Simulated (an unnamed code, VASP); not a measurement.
## Cross-check of P2O5 between VASP and the unnamed code

Wanted: the spread between two codes on one cell, functional and k mesh. Of the first pair: The structure shown is frame 67 of the unnamed code's trajectory.

Method: plane waves, with VASP 6.6.1 beside it; PBE, in the unnamed code.

### 1. The structure

The cell holds 63 atoms: 18 P and 45 O. Its edges and angles: a = 9.427 Å, b = 9.427 Å, c = 9.427 Å, α = 90.0°, β = 90.0°, γ = 90.0°. As first built, before any earlier steps moved the atoms or strained the cell (in the runner's words): 63 atoms (18 P, 45 O) placed at random at 2.37 g/cm^3, melted at 5000 K for 10 ps at fixed volume with the Morse and Coulomb pair potential with partial charges (Pedone, Malavasi, Menziani, Cormack and Segre, J. Phys. Chem. B 110, 11780 (2006)). Quenched from 5000 K to 300 K at 10 K/ps and fixed volume, held 10 ps at zero pressure.

### 2. The unnamed code: dynamics, PBE

The unnamed code runs on its default PAW (the set named soft_2) files.

One frame of this run of dynamics is then solved in both programs, so the motion causes no difference.

input.yaml

```yaml
crystal:
  lattice:
    - [9.42687, 0.0, 0.0]
    - [0.0, 9.42687, 0.0]
    - [0.0, 0.0, 9.42687]
  atoms:
    - { symbol: P, position: [0.96857, 0.31099, 0.70962] }
    - { symbol: P, position: [0.33106, 0.65001, 0.55021] }
    - { symbol: P, position: [0.74836, 0.73707, 0.03544] }
    - { symbol: P, position: [0.69238, 0.03597, 0.31071] }
    - { symbol: P, position: [0.16182, 0.2559, 0.30588] }
    - { symbol: P, position: [0.57734, 0.84637, 0.54142] }
    - { symbol: P, position: [0.39125, 0.40507, 0.14882] }
    - { symbol: P, position: [0.7485, 0.44093, 0.88808] }
    - { symbol: P, position: [0.50716, 0.40163, 0.66308] }
    - { symbol: P, position: [0.40573, 0.1229, 0.98807] }
    - { symbol: P, position: [0.93828, 0.49033, 0.35061] }
    - { symbol: P, position: [0.05362, 0.84476, 0.07883] }
    - { symbol: P, position: [0.00548, 0.96849, 0.38093] }
    - { symbol: P, position: [0.65011, 0.97727, 0.83606] }
    - { symbol: P, position: [0.28178, 0.64481, 0.9625] }
    - { symbol: P, position: [0.01448, 0.714, 0.58637] }
    - { symbol: P, position: [0.12727, 0.05714, 0.83761] }
    - { symbol: P, position: [0.63978, 0.35419, 0.36476] }
    - { symbol: O, position: [0.05089, 0.89177, 0.23671] }
    - { symbol: O, position: [0.26608, 0.10604, 0.90736] }
    - { symbol: O, position: [0.17703, 0.7377, 0.04772] }
    - { symbol: O, position: [0.37536, 0.54337, 0.06201] }
    - { symbol: O, position: [0.53265, 0.06797, 0.90137] }
    - { symbol: O, position: [0.65799, 0.19963, 0.33854] }
    - { symbol: O, position: [0.59837, 0.93097, 0.68368] }
    - { symbol: O, position: [0.36761, 0.74217, 0.87048] }
    - { symbol: O, position: [0.42627, 0.77927, 0.54096] }
    - { symbol: O, position: [0.10683, 0.17436, 0.18221] }
    - { symbol: O, position: [0.90692, 0.79238, 0.04794] }
    - { symbol: O, position: [0.78805, 0.05278, 0.82224] }
    - { symbol: O, position: [0.41654, 0.53848, 0.64474] }
    - { symbol: O, position: [0.99603, 0.84863, 0.4952] }
    - { symbol: O, position: [0.84231, 0.00562, 0.36728] }
    - { symbol: O, position: [0.52137, 0.39803, 0.25332] }
    - { symbol: O, position: [0.08294, 0.39718, 0.63782] }
    - { symbol: O, position: [0.67976, 0.84172, 0.92475] }
    - { symbol: O, position: [0.042, 0.17661, 0.7793] }
    - { symbol: O, position: [0.69638, 0.00518, 0.15577] }
    - { symbol: O, position: [0.74382, 0.59155, 0.95016] }
    - { symbol: O, position: [0.38544, 0.02934, 0.11098] }
    - { symbol: O, position: [0.67916, 0.72622, 0.53208] }
    - { symbol: O, position: [0.43204, 0.27511, 0.71486] }
    - { symbol: O, position: [0.07467, 0.96134, 0.96594] }
    - { symbol: O, position: [0.57627, 0.38462, 0.51179] }
    - { symbol: O, position: [0.93702, 0.72262, 0.72342] }
    - { symbol: O, position: [0.63212, 0.43949, 0.76703] }
    - { symbol: O, position: [0.78511, 0.43287, 0.34711] }
    - { symbol: O, position: [0.0805, 0.1018, 0.42032] }
    - { symbol: O, position: [0.17673, 0.68789, 0.58776] }
    - { symbol: O, position: [0.19172, 0.54509, 0.87589] }
    - { symbol: O, position: [0.85061, 0.27802, 0.60178] }
    - { symbol: O, position: [0.96231, 0.57107, 0.21834] }
    - { symbol: O, position: [0.59977, 0.94735, 0.41626] }
    - { symbol: O, position: [0.41493, 0.28193, 0.03916] }
    - { symbol: O, position: [0.03273, 0.36157, 0.3531] }
    - { symbol: O, position: [0.96368, 0.59798, 0.47276] }
    - { symbol: O, position: [0.89072, 0.40026, 0.82524] }
    - { symbol: O, position: [0.70613, 0.34463, 0.00276] }
    - { symbol: O, position: [0.24813, 0.37454, 0.20946] }
    - { symbol: O, position: [0.16771, 0.95471, 0.72243] }
    - { symbol: O, position: [0.29472, 0.22805, 0.38514] }
    - { symbol: O, position: [0.67319, 0.72301, 0.17232] }
    - { symbol: O, position: [0.33279, 0.58639, 0.40091] }
kpoints:
  mp_grid: { grid: [1, 1, 1] }
hamiltonian:
  xc: pbe
scf:
  occupations: { method: fixed }
output:
  forces: true
md:
  timestep: 1.0
  n_steps: 200
  ensemble: nvt_nose_hoover
  temperature: 300
  initial_velocities: maxwell_boltzmann
  seed: 432
```

Launch:

```bash
$ dft run input.yaml --threads 4 --pin off --max-ram 8192MiB --backend cpu --events-out ev --progress --plain --runs-dir out
```

Numbers of over 12 decimals in the logs are rounded to 6 here.

The log of the run:

```text
Warning: md: disabling space-group detection — thermal motion breaks the input geometry's symmetry, so no spatial operation reduces the k-mesh or symmetrises the density; time reversal is kept, so that k and −k are solved as one point where they differ and the mesh holds both, and exact exchange and, on two spinor components, a DFT+U term hold to it where the run has them: on two components no moment then forms, and  [...]
Engine: dft, aarch64-unknown-linux-gnu
Pseudopotentials: kind: paw
Pseudopotential: P, paw, valence charge 5, recommended cutoff 420 eV (normal), P.paw
Pseudopotential: O, paw, valence charge 6, recommended cutoff 420 eV (normal), O.paw
Functional definition: PBE
  parameter kappa = 0.804
  parameter beta = 0.066725
  exchange = pbe_x(kappa = kappa, mu = beta*pi^2/3)
  correlation = pbe_c(beta = beta)
Crystal: 63 atoms, lattice volume = 837.727 Å³
Basis set: ecut = 420 eV, 16375 PW (Γ), exchange–correlation on 128×128×128 points (8 copies of the dense FFT grid, shifted against one another)
Bands: 243, of which v1, the nominal top of the filled ones, is band 180 counted from 1 (179 counted from 0)
Symmetry: 1 space group operations
k-points: 1
Non-local potential: P, projectors of the file, l = 0: 2, l = 1: 2, l = 2: 2
Non-local potential: O, projectors of the file, l = 0: 2, l = 1: 2, l = 2: 1
PAW form: soft (Blöchl's): semilocal exchange-correlation on the pseudo side does not see the compensation charge
PAW one-centre angular grid: P, 110 points (default); XC on 64 Gauss nodes
PAW one-centre angular grid: O, 110 points (default); XC on 64 Gauss nodes
Initial density: superposition of atomic densities (neutral atoms: chi_scale 0, normalization atom), corrected by the library's trained network
Initial wavefunctions: pseudopotential atomic-orbital guess
Functional: x = pbe(κ = 0.804, μ = 0.219515), c = pbe(β = 0.066725)
SCF iter   1: F=—  HF=-39130.838292 eV  |F-HF|=—  |Δ(HF+E_count)|=         —  Δρ=9.25e-3  dr2=1.02e0  ethr=1.77e-3  ⟨swp⟩=7.0  Hψ=931  notcnv=0  defer=61
preconditioner: auto → Resta (q_TF=auto, 2.370 Å⁻¹)  ε∞=3.1  [insulator: Δε(μ)=2.140 eV  Ē_g=16.738 eV  n_scr=178 (ndim 8)  ℏωp=24.3 eV  f_vac=0.186  ε∞_Penn≈3.1]
SCF iter   2: F=—  HF=-39130.582381 eV  |F-HF|=—  |Δ(HF+E_count)|=   2.56e-1  Δρ=5.15e-3  dr2=2.09e-1  ethr=2.84e-4  ⟨swp⟩=3.0  Hψ=402  notcnv=0  defer=61
SCF iter   3: F=—  HF=-39130.529986 eV  |F-HF|=—  |Δ(HF+E_count)|=   5.24e-2  Δρ=2.04e-3  dr2=7.21e-2  ethr=5.81e-5  ⟨swp⟩=3.0  Hψ=384  notcnv=0  defer=50
automatic band count: iteration 3 solves 232 bands in place of 243: the levels show a gap, and the empty bands left out lie too high to hold charge; the band table lists the bands solved (type scf.n_extra_bands for more)
SCF iter   4: F=—  HF=-39130.504615 eV  |F-HF|=—  |Δ(HF+E_count)|=   2.54e-2  Δρ=9.26e-4  dr2=6.86e-3  ethr=2.00e-5  ⟨swp⟩=4.0  Hψ=364  notcnv=0  defer=50
SCF iter   5: F=—  HF=-39130.503730 eV  |F-HF|=—  |Δ(HF+E_count)|=   8.85e-4  Δρ=4.33e-4  dr2=1.35e-3  ethr=1.91e-6  ⟨swp⟩=3.0  Hψ=396  notcnv=0  defer=50
SCF iter   6: F=—  HF=-39130.503599 eV  |F-HF|=—  |Δ(HF+E_count)|=   1.31e-4  Δρ=1.52e-4  dr2=1.55e-4  ethr=3.76e-7  ⟨swp⟩=3.0  Hψ=398  notcnv=0  defer=50
SCF iter   7: F=—  HF=-39130.503593 eV  |F-HF|=—  |Δ(HF+E_count)|=   6.17e-6  Δρ=6.51e-5  dr2=2.88e-5  ethr=4.32e-8  ⟨swp⟩=3.0  Hψ=347  notcnv=0  defer=50
SCF iter   8: F=—  HF=-39130.505442 eV  |F-HF|=—  |Δ(HF+E_count)|=   1.85e-3  Δρ=1.87e-5  dr2=2.86e-6  ethr=8.00e-9  ⟨swp⟩=3.0  Hψ=391  notcnv=0  defer=50
SCF iter   9: F=—  HF=-39130.505444 eV  |F-HF|=—  |Δ(HF+E_count)|=   1.75e-6  Δρ=8.23e-6  dr2=5.13e-7  ethr=7.96e-10  ⟨swp⟩=3.0  Hψ=389  notcnv=0  defer=50
SCF iter  10: F=—  HF=-39130.505444 eV  |F-HF|=—  |Δ(HF+E_count)|=   1.20e-7  Δρ=4.36e-6  dr2=1.34e-7  ethr=1.43e-10  ⟨swp⟩=3.0  Hψ=345  notcnv=0  defer=49
SCF iter  11: F=-39130.505444 eV  HF=-39130.505444 eV  |F-HF|=8.21e-9  |Δ(HF+E_count)|=   1.75e-8  Δρ=1.04e-6  dr2=9.92e-9  ethr=1.75e-11  ⟨swp⟩=6.0  Hψ=854  notcnv=0
SCF 1 converged in 11 iterations: F = -39130.505444 eV  dr2 = 9.92e-9
  greatest PAW one-centre occupation: 0.879 electrons in one spin orbital (limit 2), on the O atom at site 37 (counted from 0), in its partial waves of l = 0
md step     0: t =     0.00 fs  T =   300.0 K  F+E_penalty+E_count = -39130.50544412 eV  E_kin = 2.404236 eV  conserved = -39128.10120814 eV  (11 SCF iters)
[... from here on, the SCF cycles and remarks between the steps are left out ...]
md step   192: t =   192.00 fs  T =   435.1 K  F+E_penalty+E_count = -39137.71556865 eV  E_kin = 3.486559 eV  conserved = -39128.13032848 eV  (4 SCF iters)
md step   193: t =   193.00 fs  T =   432.5 K  F+E_penalty+E_count = -39137.71745254 eV  E_kin = 3.465913 eV  conserved = -39128.13064281 eV  (4 SCF iters)
md step   194: t =   194.00 fs  T =   425.0 K  F+E_penalty+E_count = -39137.67913809 eV  E_kin = 3.405974 eV  conserved = -39128.13031463 eV  (4 SCF iters)
md step   195: t =   195.00 fs  T =   413.3 K  F+E_penalty+E_count = -39137.60607130 eV  E_kin = 3.312316 eV  conserved = -39128.12946410 eV  (4 SCF iters)
md step   196: t =   196.00 fs  T =   399.1 K  F+E_penalty+E_count = -39137.51196671 eV  E_kin = 3.198632 eV  conserved = -39128.12830718 eV  (4 SCF iters)
md step   197: t =   197.00 fs  T =   384.7 K  F+E_penalty+E_count = -39137.41547295 eV  E_kin = 3.083422 eV  conserved = -39128.12708468 eV  (4 SCF iters)
md step   198: t =   198.00 fs  T =   372.6 K  F+E_penalty+E_count = -39137.33632098 eV  E_kin = 2.986163 eV  conserved = -39128.12601925 eV  (4 SCF iters)
md step   199: t =   199.00 fs  T =   364.8 K  F+E_penalty+E_count = -39137.29176328 eV  E_kin = 2.923782 eV  conserved = -39128.12528570 eV  (4 SCF iters)
md step   200: t =   200.00 fs  T =   362.8 K  F+E_penalty+E_count = -39137.29375051 eV  E_kin = 2.907864 eV  conserved = -39128.12500037 eV  (9 SCF iters)
SCF converged after 9 iterations
Free energy (F): -39137.293751 eV
Harris-Foulkes:  -39137.293751 eV  (|F-HF|=3.02e-9)
Internal energy: -39137.293751 eV  (E = F + TS)
E sigma→0 (E₀):  -39137.293751 eV
Fermi energy:    3.241450 eV
--- Per-component energies (eV) ---
  E_band       = -2071.129059
  E_kinetic    = 9352.378390
  E_local      = -24828.685779  (includes V_loc(G=0)·N_el)
  E_nonlocal   = 2708.516529
  E_hartree    = 8908.476034
  E_xc         = -4447.303632
  E_vxc        = -5356.291233  (∫ρ·V_xc dr)
  E_paw        = -17376.439140  (= ΣΔE_a)
  E_vpaw       = -1764.109847  (= ΣTr[D̂ρ^β])
  E_aug_tail   = 0.111936  (compensation charges beyond the density's cutoff)
  E_ewald      = -13454.348087
  E_smearing   = -0.000000  (= −TS)
  E_closure    = -0.000000  (closes the sum)
  Σ components = -39137.293751   (vs F -39137.293751, Δ=0.00e0)
--- Forces (eV/Å), atoms counted from 1 ---
  atom   1  P      0.53939998    -1.05091374     2.38749766
  atom   2  P      0.18894648     0.35101362    -0.83633885
  atom   3  P     -0.81355524    -1.05605892     1.49631333
  atom   4  P     -2.29726783     0.78747171    -2.63153733
  atom   5  P     -0.60451866     0.12913798    -0.62715972
  atom   6  P      1.55828237    -0.77550624     0.88214762
  atom   7  P     -0.89810412     0.08729054    -1.72738884
  atom   8  P     -0.27688042    -0.00092205    -0.86583017
  atom   9  P     -0.05453639    -0.83922236     1.79861347
  atom  10  P      1.72480316    -0.31555001    -0.88875582
  atom  11  P      1.86860223     0.19507974    -0.85399403
  atom  12  P      0.36548154    -4.31067696    -0.10677636
  atom  13  P      4.43809154     1.68824639     1.03906783
  atom  14  P      0.38030670     1.54277515     1.46067518
  atom  15  P      3.10334071    -0.21797234    -2.44032292
  atom  16  P     -0.70993246     0.98085136     0.16193397
  atom  17  P     -2.46884225     1.79150172    -5.52527748
  atom  18  P     -1.72630319    -1.31865145    -0.96861157
  atom  19  O     -0.72555337     1.07062017     2.23658136
  atom  20  O     -0.12280155     0.11829275     1.08745569
  atom  21  O     -2.89098161     2.55175185     3.11429947
  atom  22  O      0.34473849     0.16369614     0.27828793
  atom  23  O      0.40637536    -0.28038884     0.90475011
  atom  24  O      0.08348838    -0.09897143    -0.04535825
[...]
atom  56  O      0.27919126     1.06190138     0.51445175
  atom  57  O     -0.64661448     0.61569162     0.48967725
  atom  58  O     -0.03134897     1.18349076    -0.63414730
  atom  59  O     -0.79435467     0.53460352     1.16815710
  atom  60  O      0.22228525     1.28915026     1.85125126
  atom  61  O     -0.99027067     0.38396536    -0.69552484
  atom  62  O      0.60475682     0.13104062    -1.57255230
  atom  63  O     -0.22784492    -0.25767150     2.05028308
  max |Σ_I F_I| component: 3.34e-5 eV/Å
--- MD trajectory: 200 steps, t = 0.0 → 200.0 fs ---
  final state: T = 362.8 K   F+E_penalty+E_count = -39137.29375051 eV   E_kin = 2.907864 eV
  conserved energy: peak-to-peak 2.995e-2 eV (4.755e-4 eV/atom) over 200.0 fs
```

Elapsed: 8.3 min, on 4 threads of Arm Neoverse V2, shared host; peak memory 0.85 GiB.

### 3. VASP: single point, PBE, pair 1

The same cell, functional and mesh now go to VASP, with its own data sets.

Lines of VASP's logs that name or quote its potential files are left out.

INCAR

```
SYSTEM = P2O5
PREC = Accurate
ENCUT = 520
EDIFF = 1E-06
NELM = 120
ISMEAR = 0
SIGMA = 0.01
LREAL = Auto
ALGO = Normal
GGA = PE
NBANDS = 224
LORBIT = 11
LWAVE = .FALSE.
LCHARG = .FALSE.
ISIF = 2
LASPH = .TRUE.
GGA_COMPAT = .FALSE.
EFERMI = MIDGAP
NCORE = 2
```

POSCAR

```
P2O5
1.0
    9.4268700000      0.0000000000      0.0000000000
    0.0000000000      9.4268700000      0.0000000000
    0.0000000000      0.0000000000      9.4268700000
P O
18 45
Direct
    0.9735893250      0.3123836438      0.6986836564
    0.3345861352      0.6313124080      0.5390972826
    0.7441070048      0.7421551374      0.0210356142
    0.6928917021      0.0305191437      0.3296534269
    0.1780760740      0.2733675122      0.2806551910
    0.5742202873      0.8425914434      0.5558790988
    0.4040683705      0.4064021250      0.1342120980
    0.7352493458      0.4444211069      0.8868691305
    0.5048971716      0.4068582679      0.6517857995
    0.4023392706      0.1157966536      0.0063997912
    0.9480134976      0.4841055409      0.3342572879
    0.0381462776      0.8608265522      0.0807372967
    0.9954067469      0.9592155190      0.3979687850
    0.6461741808      0.9765595579      0.8393666190
    0.2911889100      0.6512554008      0.9692824872
    0.0216084448      0.6741155866      0.5811260790
    0.1307220742      0.0705112089      0.8381891338
    0.6356192458      0.3544548721      0.3640975212
    0.0143207661      0.9145347289      0.2301506226
    0.2723173227      0.1206975380      0.9087109507
    0.1670756041      0.7507582050      0.0661831552
    0.4277559784      0.5420781235      0.0503772726
    0.5364983287      0.0870278258      0.9044359368
    0.6442859613      0.1947199866      0.3661979003
    0.5814549262      0.9518641925      0.6821458236
    0.3688923259      0.7566138071      0.8827108043
    0.4104225475      0.7901668316      0.5515616530
    0.0998740833      0.1760181269      0.1842180915
    0.8974664974      0.8002019758      0.0217569564
    0.7818077474      0.0442882951      0.8248973413
    0.4172859072      0.5410279340      0.6469909949
    0.0383510115      0.8174717589      0.4699757183
    0.8289389797      0.9800145754      0.4132124449
    0.5220396590      0.4016709682      0.2516317717
    0.0889160453      0.4110802419      0.6558274380
    0.6520934308      0.8389741240      0.9241879860
    0.0399602413      0.2016469942      0.8007960224
    0.7029480623      0.0087834032      0.1813539383
    0.7463346795      0.6090038369      0.9232332683
    0.3931421564      0.0153603476      0.1201247074
    0.6735745799      0.7246095470      0.5579688698
    0.4239158915      0.2824797626      0.6856464553
    0.0785308379      0.9883874499      0.9781719701
    0.5767449853      0.4037395233      0.5017041712
    0.9552693524      0.6913429378      0.7186902970
    0.6167582665      0.4483036257      0.7678476525
    0.7749337797      0.4314263377      0.3207427280
    0.0732268505      0.0733859701      0.4505419084
    0.1859047595      0.6515630321      0.6065215708
    0.2047020909      0.5319368995      0.9151818154
    0.8616115423      0.2607334142      0.5941951040
    0.9721890723      0.5645776382      0.2023152966
    0.5740929916      0.9407152109      0.4025620381
    0.4235552203      0.2637991189      0.0580256225
    0.0582589979      0.3712791202      0.3492781804
    0.9513444017      0.5707302636      0.4704424692
    0.8768764182      0.4043229619      0.8189568754
    0.6993095269      0.3569053143      0.0057070905
    0.2508786055      0.3977035856      0.1740238276
    0.1744587546      0.9676276431      0.7315471625
    0.3022954597      0.2354758260      0.3705259540
    0.6730335732      0.7020039525      0.1487344156
    0.3343633677      0.6008781282      0.3938953226
```

KPOINTS

```
Automatic mesh
0
Gamma
1 1 1
0 0 0
```

Potentials, in the order of the species: P and O (PBE family, release 64).

Launch:

```bash
$ mpirun -np 8 vasp_gam
```

The log of the run:

```text
[banner, memory and clock lines left out]
running    8 mpi-ranks, on    1 nodes
[...]
LDA part: xc-table for (Slater+PW92), standard interpolation
 POSCAR, INCAR and KPOINTS ok, starting setup
[...]
entering main loop
       N       E                     dE             d eps       ncg     rms          rms(c)
DAV:   1     0.356274065072E+04    0.35627E+04   -0.22222E+05   456   0.160E+03
DAV:   2    -0.217075704576E+03   -0.37798E+04   -0.36871E+04   544   0.395E+02
DAV:   3    -0.496359636879E+03   -0.27928E+03   -0.27733E+03   536   0.116E+02
DAV:   4    -0.502072686682E+03   -0.57130E+01   -0.56844E+01   560   0.176E+01
[...]
DAV:  17    -0.431425108988E+03    0.39200E-05   -0.83678E-06   552   0.127E-02    0.153E-02
DAV:  18    -0.431425106579E+03    0.24095E-05   -0.97367E-06   536   0.128E-02    0.384E-03
DAV:  19    -0.431425106631E+03   -0.52634E-07   -0.26132E-06   384   0.493E-03
   1 F= -.43142511E+03 E0= -.43142511E+03  d E =0.000000E+00
```

OUTCAR, selected parts (step 3):

```text
  Total        6.4354393     26.3689890     31.7266438      5.6016631      4.6380485     -6.6093816
  in kB       12.3079642     50.4314560     60.6781262     10.7133432      8.8704022    -12.6406340
  external PRESSURE =      41.1391821 kB  Pullay stress =       0.0000000 kB

 POSITION                                       TOTAL-FORCE (eV/Angst)
 -----------------------------------------------------------------------------------
      9.17790      2.94480      6.58640        -2.427588      2.697535     -2.760515
      3.15410      5.95130      5.08200        -0.018468      4.124360      1.731957
      7.01460      6.99620      0.19830        -1.450226     -2.639790     -0.002006
      6.53180      0.28770      3.10760        -0.613034     -0.477754      1.098474
      1.67870      2.57700      2.64570         1.052764     -2.839221     -0.850512
      5.41310      7.94300      5.24020        -2.204478     -0.361720     -1.058656
      3.80910      3.83110      1.26520         0.143832      0.430893     -0.218564
      6.93110      4.18950      8.36040         1.611317      0.637058     -0.430917
      4.75960      3.83540      6.14430         0.647877     -2.459378      2.758289
      3.79280      1.09160      0.06033         0.028918     -4.114766     -1.120831
      8.93680      4.56360      3.15100        -0.653091      1.482783     -4.130359
      0.35960      8.11490      0.76110         4.074395     -0.412742     -2.643390
      9.38357      9.04240      3.75160        -0.678348     -2.824767     -0.772299
      6.09140      9.20590      7.91260        -0.125274      2.952839     -0.706306
[...]
-----------------------------------------------------------------------------------
    total drift:                                0.016500     -0.014162      0.019315

  FREE ENERGIE OF THE ION-ELECTRON SYSTEM (eV)
  ---------------------------------------------------
  free  energy   TOTEN  =      -431.4251066315 eV

  energy  without entropy=     -431.4251066315  energy(sigma->0) =     -431.42510663

[... 3 further parts left out ...]
[key lines of the parts left out:]
E-fermi :   2.8959
```

The run ends at a pressure of 4.11 GPa, with forces up to 5.0 eV/Å.

(Part 1 of 2 ends here.)

[Lines on the potential files, build, host, timing and source positions are cut from VASP's logs without a mark.]

[Logs are printed without paths, hosts, clocks, repeated set-up lines and the standing remarks that a program may print on its own settings, such as how far it seeks lower states.]

[Hosts, paths, dates, database ids (printed as entryN), source tags and the programs' standing remarks are cut or masked in the printed files.]

[VASP runs that did not converge can be left out without a line of their own.]
